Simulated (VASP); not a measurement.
# Settings for C: response to an epitaxial strain

C, Fd-3m (no. 227), 8 atoms in the cell. PBEsol, relaxations at fixed in-plane lattice; PAW potentials C (PBE set). VASP 6.6.1.

Wanted: D ln c / d ln a, c relaxed at each in-plane lattice within 0.03 d ln c / d ln a; biaxial modulus within 3 %.

The series start from Cutoff ENCUT (eV): 550; k mesh: 5 × 5 × 5; EDIFFG: -0.01; Largest in-plane strain: 0.02. Each series keeps the choices made before it.

## Cutoff ENCUT (eV)

| Cutoff ENCUT (eV) | D ln c / d ln a, c relaxed at each in-plane lattice (d ln c / d ln a) | Biaxial modulus (GPa) | SCF iterations | Time (s) |
|---|---|---|---|---|
| 350 | -0.285 | 1238 | 26 | 19 |
| 400 | -0.272 | 1201 | 26 | 19 |
| 450 | -0.263 | 1177 | 25 | 26 |
| 500 | -0.265 | 1175 | 25 | 28 |
| 550 | -0.267 | 1178 | 25 | 29 |
| 600 | -0.266 | 1179 | 25 | 31 |
| 700 (reference) | -0.264 | 1179 | 25 | 35 |

Chosen: 450, the loosest value from which every tighter one stays within half of the tolerance.

## k mesh

| k mesh | D ln c / d ln a, c relaxed at each in-plane lattice (d ln c / d ln a) | Biaxial modulus (GPa) | SCF iterations | Time (s) |
|---|---|---|---|---|
| 3 × 3 × 3 | -0.265 | 1174 | 26 | 18 |
| 4 × 4 × 4 | -0.263 | 1177 | 25 | 25 |
| 5 × 5 × 5 | -0.263 | 1177 | 25 | 26 |
| 6 × 6 × 6 | -0.262 | 1177 | 25 | 36 |
| 9 × 9 × 9 (reference) | -0.262 | 1177 | 25 | 57 |

Chosen: 3 × 3 × 3.

## EDIFFG

| EDIFFG | D ln c / d ln a, c relaxed at each in-plane lattice (d ln c / d ln a) | Biaxial modulus (GPa) | SCF iterations | Time (s) |
|---|---|---|---|---|
| -0.05 | -0.265 | 1174 | 26 | 18 |
| -0.02 | -0.265 | 1174 | 26 | 18 |
| -0.01 | -0.265 | 1174 | 26 | 18 |
| -0.005 (reference) | -0.265 | 1174 | 26 | 19 |

Chosen: -0.05.

## Largest in-plane strain

| Largest in-plane strain | D ln c / d ln a, c relaxed at each in-plane lattice (d ln c / d ln a) | Biaxial modulus (GPa) | SCF iterations | Time (s) |
|---|---|---|---|---|
| 0.02 | -0.265 | 1174 | 26 | 18 |
| 0.01 | -0.263 | 1169 | 25 | 16 |
| 0.03 | -0.265 | 1178 | 26 | 18 |

Chosen: 0.02; no other choice is both accurate enough and clearly faster.

## All choices together

| Input | D ln c / d ln a, c relaxed at each in-plane lattice (d ln c / d ln a) | Biaxial modulus (GPa) | Time (s) |
|---|---|---|---|
| only the atoms relax, so c stays (naive) | 0.000 | 1216 | 18 |
| chosen settings | -0.265 | 1174 | 18 |
| reference settings throughout | -0.264 | 1179 | 85 |

The tolerance is met.

## The input

INCAR.step1:
```
PREC = Accurate ; ENCUT = 450
EDIFF = 1E-7 ; ISMEAR = 0
SIGMA = 0.05 ; LREAL = F
LASPH = T ; NELM = 100
ALGO = Normal ; LWAVE = F
LCHARG = F ; GGA = PS
IBRION = 2 ; NSW = 40
ISIF = 3 ; EDIFFG = -0.01
POTIM = 0.5 ; KPAR = 4
```

INCAR.step2, as INCAR.step1 but for:
```
- EDIFFG = -0.01
+ EDIFFG = -0.05
+ LATTICE_CONSTRAINTS = .FALSE. .FALSE. .TRUE.
```

KPOINTS:
```
Automatic mesh
0
Gamma
  3 3 3
  0 0 0
```

POSCAR.step1:
```
C
1.0
    3.5667400000      0.0000000000      0.0000000000
    0.0000000000      3.5667400000      0.0000000000
    0.0000000000      0.0000000000      3.5667400000
C
8
Direct
    0.2500000000      0.2500000000      0.2500000000
    0.5000000000      0.0000000000      0.5000000000
    0.2500000000      0.7500000000      0.7500000000
    0.5000000000      0.5000000000      0.0000000000
    0.7500000000      0.2500000000      0.7500000000
    0.0000000000      0.0000000000      0.0000000000
    0.7500000000      0.7500000000      0.2500000000
    0.0000000000      0.5000000000      0.5000000000
```

POSCAR.step2:
```
C
1.0
    3.5555952401      0.0000000000      0.0000000000
    0.0000000000      3.5555952401      0.0000000000
    0.0000000000      0.0000000000      3.5555952401
C
8
Direct
    0.2500000000      0.2500000000      0.2500000000
    0.5000000000      0.0000000000      0.5000000000
    0.2500000000      0.7500000000      0.7500000000
    0.5000000000      0.5000000000      0.0000000000
    0.7500000000      0.2500000000      0.7500000000
    0.0000000000      0.0000000000      0.0000000000
    0.7500000000      0.7500000000      0.2500000000
    0.0000000000      0.5000000000      0.5000000000
```

POSCAR.step3:
```
C
1.0
    3.4844833353      0.0000000000      0.0000000000
    0.0000000000      3.4844833353      0.0000000000
    0.0000000000      0.0000000000      3.5555952401
C
8
Direct
    0.2500000000      0.2500000000      0.2500000000
    0.5000000000      0.0000000000      0.5000000000
    0.2500000000      0.7500000000      0.7500000000
    0.5000000000      0.5000000000      0.0000000000
    0.7500000000      0.2500000000      0.7500000000
    0.0000000000      0.0000000000      0.0000000000
    0.7500000000      0.7500000000      0.2500000000
    0.0000000000      0.5000000000      0.5000000000
```

POSCAR.step4:
```
C
1.0
    3.5200392877      0.0000000000      0.0000000000
    0.0000000000      3.5200392877      0.0000000000
    0.0000000000      0.0000000000      3.5555952401
C
8
Direct
    0.2500000000      0.2500000000      0.2500000000
    0.5000000000      0.0000000000      0.5000000000
    0.2500000000      0.7500000000      0.7500000000
    0.5000000000      0.5000000000      0.0000000000
    0.7500000000      0.2500000000      0.7500000000
    0.0000000000      0.0000000000      0.0000000000
    0.7500000000      0.7500000000      0.2500000000
    0.0000000000      0.5000000000      0.5000000000
```

POSCAR.step5:
```
C
1.0
    3.5911511925      0.0000000000      0.0000000000
    0.0000000000      3.5911511925      0.0000000000
    0.0000000000      0.0000000000      3.5555952401
C
8
Direct
    0.2500000000      0.2500000000      0.2500000000
    0.5000000000      0.0000000000      0.5000000000
    0.2500000000      0.7500000000      0.7500000000
    0.5000000000      0.5000000000      0.0000000000
    0.7500000000      0.2500000000      0.7500000000
    0.0000000000      0.0000000000      0.0000000000
    0.7500000000      0.7500000000      0.2500000000
    0.0000000000      0.5000000000      0.5000000000
```

POSCAR.step6:
```
C
1.0
    3.6267071449      0.0000000000      0.0000000000
    0.0000000000      3.6267071449      0.0000000000
    0.0000000000      0.0000000000      3.5555952401
C
8
Direct
    0.2500000000      0.2500000000      0.2500000000
    0.5000000000      0.0000000000      0.5000000000
    0.2500000000      0.7500000000      0.7500000000
    0.5000000000      0.5000000000      0.0000000000
    0.7500000000      0.2500000000      0.7500000000
    0.0000000000      0.0000000000      0.0000000000
    0.7500000000      0.7500000000      0.2500000000
    0.0000000000      0.5000000000      0.5000000000
```

Commands:
```
cat potpaw_PBE.64/C/POTCAR > POTCAR
cp INCAR.step1 INCAR
cp POSCAR.step1 POSCAR
mpirun -np 4 vasp_std > vasp.out
# POSCAR: the relaxed cell with a and b scaled by 1
cp INCAR.step2 INCAR
cp POSCAR.step2 POSCAR
mpirun -np 4 vasp_std > vasp.out
# POSCAR: the relaxed cell with a and b scaled by 0.98
cp POSCAR.step3 POSCAR
mpirun -np 4 vasp_std > vasp.out
# POSCAR: the relaxed cell with a and b scaled by 0.99
cp POSCAR.step4 POSCAR
mpirun -np 4 vasp_std > vasp.out
# POSCAR: the relaxed cell with a and b scaled by 1.01
cp POSCAR.step5 POSCAR
mpirun -np 4 vasp_std > vasp.out
# POSCAR: the relaxed cell with a and b scaled by 1.02
cp POSCAR.step6 POSCAR
mpirun -np 4 vasp_std > vasp.out
```

The chosen input took VASP 6.6.1 18 s on 4 cores (Intel Xeon 6975P-C (Granite Rapids)), a shared host.

## An input that fails: the whole cell relaxes, so the strain is gone

It ends without a complaint, but against the starting run it is off by 0.263 d ln c / d ln a in the d ln c / d ln a, c relaxed at each in-plane lattice, 100 % in the biaxial modulus.

Changed tags against the starting input:
```
- LATTICE_CONSTRAINTS = .FALSE. .FALSE. .TRUE.
```
